The largest miss is LDA's Mg–B distance in MgB$_2$ at 6.15 GPa, 0.057 Å too short. Its sign is no surprise, since LDA overbinds. The odd thing is that PBE, which more often makes crystals too large, is too short as well, and that all four functionals err in the same direction for both distances.

The measured values come from "Compressibility of the MgB2 superconductor" (2001, doi:10.1103/PhysRevB.64.012509). A phase-pure powder was compressed in a diamond anvil cell with silicone oil as the medium, and the pressure was read from ruby fluorescence.

| quantity, as the paper describes it | measured | unit | conditions | method | source |
| --- | --- | --- | --- | --- | --- |
| bond length: B-B at 6.15 GPa | 1.7694 ± 0.0001 | Å | room temperature, 6.15 GPa | synchrotron powder XRD in diamond anvil cell, Rietveld | this paper |
| bond length: Mg-B at 6.15 GPa | 2.4837 ± 0.0001 | Å | room temperature, 6.15 GPa | synchrotron powder XRD in diamond anvil cell, Rietveld | this paper |

Neither atom has a free coordinate in this structure, so B–B is $a/\sqrt{3}$ and Mg–B is $\sqrt{a^2/3+c^2/4}$. The two rows are the lattice constants in another form. Their errors of 0.0001 Å express the precision of the refinement, not how well the pressure on the sample is known.

For a metal of light elements, density functional theory with static nuclei is the natural level for bond lengths. LDA was expected to mark the short side and PBE the long side. PBEsol, built for the lattices of solids, and the meta-GGA r2SCAN were expected to fall between them, r2SCAN at a higher price.

| quantity | unit | measured | PBEsol: value, miss | PBE: value, miss | r2SCAN: value, miss | LDA: value, miss |
| --- | --- | --- | --- | --- | --- | --- |
| B–B bond length at 6.15 GPa | Å | 1.7694 ± 0.0001 | 1.749, −0.020 (−1.2 %) | 1.754, −0.015 (−0.9 %) | 1.751, −0.019 (−1.0 %) | 1.732, −0.037 (−2.1 %) |
| Mg–B distance at 6.15 GPa | Å | 2.4837 ± 0.0001 | 2.454, −0.029 (−1.2 %) | 2.466, −0.018 (−0.7 %) | 2.458, −0.025 (−1.0 %) | 2.427, −0.057 (−2.3 %) |

The settings are the first suspect. The final r2SCAN relaxation, made with VASP 6.6.1, shows how the pressure enters.

Input file:

```
=== INCAR ===
PREC = Accurate
ENCUT = 600
EDIFF = 1E-7
ISMEAR = 1
SIGMA = 0.1
LREAL = False
LASPH = True
NELM = 80
ALGO = Normal
ISIF = 3
LWAVE = False
LCHARG = False
METAGGA = R2SCAN
LMIXTAU = True
IBRION = 2
NSW = 90
EDIFFG = -0.005
PSTRESS = 61.5
=== KPOINTS ===
Automatic mesh
0
Gamma
  15 15 10
=== POSCAR ===
MgB2
1.0
    3.0325872266      0.0000000000      0.0000000000
   -1.5162936133      2.6262975774     -0.0000000000
   -0.0000000000      0.0000000000      3.4512975868
  Mg              B
     1     2
Direct
     0.0000000000000000    0.0000000000000000    1.0000000000000000
     0.3333333332999970    0.6666666667000030    0.5000000000000000
     0.6666666667000030    0.3333333332999970    0.5000000000000000
=== PAW datasets ===
Mg B (PBE set)
[the cell comes from an earlier relaxation]
```

Run as:

```
mpirun -np 1 vasp_std > vasp.out
```

What it prints ([...] marks what is left out):

```
--- OSZICAR ---
N       E                     dE             d eps       ncg     rms          rms(c)
[...]
DAV:  16    -0.193871906302E+02   -0.97232E-06   -0.30311E-07  2824   0.666E-03    0.213E-04
DAV:  17    -0.193871905350E+02    0.95192E-07   -0.11415E-08  1472   0.126E-03
   1 F= -.18332065E+02 E0= -.18332115E+02  d E =-.183321E+02
--- OUTCAR ---
 Subroutine INISYM returns: Found 24 space group operations
 Found    162 irreducible k-points:
[...]
  in kB       61.9155724     61.9155724     61.2477656      0.0000000     -0.0000000      0.0000000
  external PRESSURE =       0.1929701 kB  Pullay stress =      61.5000000 kB
[...]
 VOLUME and BASIS-vectors are now :
  energy-cutoff  :      600.00
  volume of cell :       27.49
      direct lattice vectors                 reciprocal lattice vectors
     3.032587227  0.000000000  0.000000000     0.329751438  0.190382082  0.000000000
    -1.516293613  2.626297577  0.000000000     0.000000000  0.380764163  0.000000000
     0.000000000  0.000000000  3.451297587     0.000000000  0.000000000  0.289746095
[...]
 POSITION                                       TOTAL-FORCE (eV/Angst)
      0.00000      0.00000      0.00000        -0.000000     -0.000000      0.000000
     -0.00000      1.75087      1.72565         0.000000     -0.000000      0.000000
      1.51629      0.87543      1.72565        -0.000000      0.000000      0.000000
[...]
  FREE ENERGIE OF THE ION-ELECTRON SYSTEM (eV)
  free  energy   TOTEN  =       -19.3871905350 eV
  energy  without entropy=      -19.3873408934  energy(sigma->0) =      -19.38724065
[...]
  enthalpy is  TOTEN    =       -18.3320648977 eV   P V=        1.0551256373
[...]
 reached required accuracy - stopping structural energy minimisation
[...]
```

It took 52 s of wall time (52 s of CPU time) on 1 MPI rank of Intel Xeon 6975P-C (Granite Rapids), shared host; peak memory 0.19 GiB.

`PSTRESS = 61.5` is in kilobar, hence 6.15 GPa, and `ISIF = 3` lets cell and atoms relax together. The run reached its required accuracy with 0.19 kB of pressure left over, far too little to matter. In the position list Mg is at the origin; the length of the vector to the first boron is Mg–B, and the separation of the two borons is B–B. The whole r2SCAN chain took just under five CPU minutes on one core, about five times the PBE chain on the same processor type, with the same mesh and cutoff. The electronic steps were only somewhat more numerous, so most of the extra cost lies in each step.

The Mg dataset deserves more doubt than the convergence. It treats only the 3s electrons as valence, while magnesium in this compound has largely given them up. Freezing the 2p shell might shift the lengths by a few tenths of a per cent, in a direction these runs do not reveal. A relaxation with 2p in the valence would settle this, and a denser mesh would test the sampling of the Fermi surface.

The next suspect is the model. The target pressure is a static one: zero-point and thermal pressure, which push the cell open, are left out. They typically lengthen a lattice by 0.1 to 0.5 % (a recalled range), and a solid as rich in light boron as this one should sit at its top or somewhat above. That is the right sign and could cover roughly half of the miss of PBEsol and r2SCAN and two thirds or more of PBE's. On its own such a common shift would keep the order of the three, with PBE nearest; but they differ by under 0.5 %, and this allowance together with the doubt about the pressure discussed below could reorder them, so they are not ranked here. LDA would remain more than 1 % short, and there the functional itself is the likely cause.

Zero pressure provides a check. PBE gives $a$ = 3.071 Å and $c$ = 3.528 Å, PBEsol 3.061 and 3.506 Å, against the paper's ambient 3.0906 and 3.5287 Å. PBE is therefore 0.6 % short in the plane and agrees along $c$. Vibrations are unlikely to mend both, because a lengthening that helps $a$ would tend to spoil $c$, and thermal expansion in MgB$_2$ is known to be larger along $c$. The match in $c$ is then probably partly luck, while vibrations could account for most of the in-plane shortfall. A deposited cell of unstated conditions, with $a$ = 3.085 Å and $c$ = 3.523 Å, is about 0.2 % smaller than the paper's on both axes. A common scale error in the diffraction would look like this, but that cell is too rough to prove it.

The miss also grows with pressure. For PBE it rises from 0.6 to 0.9 % in B–B and from about 0.3 to 0.7 % in Mg–B; PBEsol shows nearly the same growth. This points to the experiment, where the paper's intermediate point is telling. Between ambient pressure and 3.23 GPa the measured B–B distance falls from 1.7844 to 1.7738 Å, close to the computed rate. Over the remaining stretch, nearly as long, it falls only to 1.7694 Å, less than half as much. Mg–B behaves likewise, going from 2.5094 to 2.4917 and then to 2.4837 Å.

The paper describes this compression by a bulk modulus of 120(5) GPa with a pressure derivative of 36(3), and reads the results as a stiff, tightly packed solid. A derivative near 4 is usual. A note added in proof reports later runs in helium and methanol/ethanol, with 154(8) GPa and 4.4(8) and no phase transition up to 30 GPa. That later equation of state implies a volume loss of about 3.6 % at 6.15 GPa. The lattice constants measured in silicone oil give about 2.9 %, PBE and PBEsol about 3.8 %.

The abrupt stiffening therefore very probably belongs to the pressure medium. Silicone oil stops being hydrostatic within a few GPa. In the usual geometry, with the beam along the load axis, diffraction then samples mainly the less compressed direction, and the lattice looks too large for the ruby pressure. The growth of the miss corresponds to an error of 1 to 2 GPa. This cannot explain the whole disagreement, since a good part of it is already there at zero pressure.

What remains is a consistent picture of the bonding. From zero pressure to 6.15 GPa, Mg–B shortens by about 1.4 % in PBE and PBEsol and by 1.0 % in the measurement; B–B shortens by 1.0 to 1.1 % in the calculations and by 0.8 % in the measurement. Calculation and experiment differ on how far the crystal yields, but in both the boron net gives way least and the contacts to magnesium somewhat more. The Mg–B distance mixes the two axes, however, and so understates the contrast: along $c$ alone PBE and PBEsol shrink by 1.8 % against a measured 1.2 %, about 1.7 times the in-plane loss where the paper finds 1.4, so the calculations make the crystal more anisotropic than the measurement does. MgB$_2$ is built in layers, yet it resists compression in all directions, which the paper's authors take as a sign of very stiff bonding between magnesium and boron.
